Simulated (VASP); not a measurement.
# LiCl: G0W0 on PBE

LiCl, Fm-3m (no. 225), 16 atoms in the cell. PBE, GW; PAW potentials Cl_GW, Li_GW (PBE set).

GW scheme: G0W0; Iterations: 1; Orbital cutoff (eV): 300; Response cutoff (eV): 100; Empty bands, in units of the plane waves under the response cutoff: 1; Frequency points: 48; Cell repeated: 2 × 2 × 2; Program: vasp_gam.

## Input

INCAR.step1:
```
PREC = Accurate
ENCUT = 300
ISMEAR = 0
SIGMA = 0.05
LASPH = True
LREAL = False
GGA = PE
ALGO = Normal
EDIFF = 1E-8
NELM = 150
LWAVE = True
LCHARG = False
```

INCAR.step2, as INCAR.step1 but for:
```
- ALGO = Normal
- NELM = 150
+ ALGO = Exact
+ NELM = 1
+ ISTART = 1
+ NBANDS = 644
+ LOPTICS = True
```

INCAR.step3:
```
PREC = Accurate
ENCUT = 300
ISMEAR = 0
SIGMA = 0.05
LASPH = True
LREAL = False
GGA = PE
ALGO = EVGW0
NBANDS = 644
NBANDSGW = 40
ENCUTGW = 100
NOMEGA = 48
PRECFOCK = Fast
ISTART = 1
LWAVE = False
LCHARG = False
NELMGW = 1
```

KPOINTS:
```
k-points
0
Gamma
  1 1 1
```

POSCAR:
```
LiCl
1.0
    0.0000000000      5.1295400000      5.1295400000
    5.1295400000      0.0000000000      5.1295400000
    5.1295400000      5.1295400000      0.0000000000
Cl Li
8 8
Direct
    0.2500000000      0.2500000000      0.2500000000
    0.2500000000      0.2500000000      0.7500000000
    0.2500000000      0.7500000000      0.2500000000
    0.2500000000      0.7500000000      0.7500000000
    0.7500000000      0.2500000000      0.2500000000
    0.7500000000      0.2500000000      0.7500000000
    0.7500000000      0.7500000000      0.2500000000
    0.7500000000      0.7500000000      0.7500000000
    0.0000000000      0.0000000000      0.0000000000
    0.0000000000      0.0000000000      0.5000000000
    0.0000000000      0.5000000000      0.0000000000
    0.0000000000      0.5000000000      0.5000000000
    0.5000000000      0.0000000000      0.0000000000
    0.5000000000      0.0000000000      0.5000000000
    0.5000000000      0.5000000000      0.0000000000
    0.5000000000      0.5000000000      0.5000000000
```

Commands (each step's output is kept before the next begins):
```
cat potpaw_PBE.64/Cl_GW/POTCAR potpaw_PBE.64/Li_GW/POTCAR > POTCAR
cp INCAR.step1 INCAR
mpirun -np 4 vasp_gam > vasp.out
cp INCAR.step2 INCAR
mpirun -np 4 vasp_gam > vasp.out
cp INCAR.step3 INCAR
mpirun -np 4 vasp_gam > vasp.out
```

## Result

- Quasiparticle gap on the mesh (eV): 8.42
- Gap of the starting point on the mesh (eV): 6.22
- Quasiparticle gap at the zone centre (eV): 8.42
- Starting gap at the zone centre (eV): 6.22
- Gap correction (eV): 2.20
- Shift of the valence top (eV): -1.52
- Shift of the conduction bottom (eV): 0.68
- Z of the valence top at the zone centre: 0.80
- Static dielectric constant, RPA: 4.1

Levels near the gap:

| k point | band | start (eV) | quasiparticle (eV) |
|---|---|---|---|
| 0 0 0 | 29 | -0.96 | -2.52 |
| 0 0 0 | 30 | -0.70 | -2.21 |
| 0 0 0 | 31 | -0.70 | -2.21 |
| 0 0 0 | 32 | -0.70 | -2.21 |
| 0 0 0 | 33 | 5.53 | 6.21 |
| 0 0 0 | 34 | 5.93 | 6.60 |
| 0 0 0 | 35 | 5.93 | 6.60 |
| 0 0 0 | 36 | 5.93 | 6.60 |

Limits: the dielectric constant isn't converged on this mesh.

VASP 6.6.1 took 20 s on 4 cores (Intel Xeon 6975P-C (Granite Rapids)), a shared host.
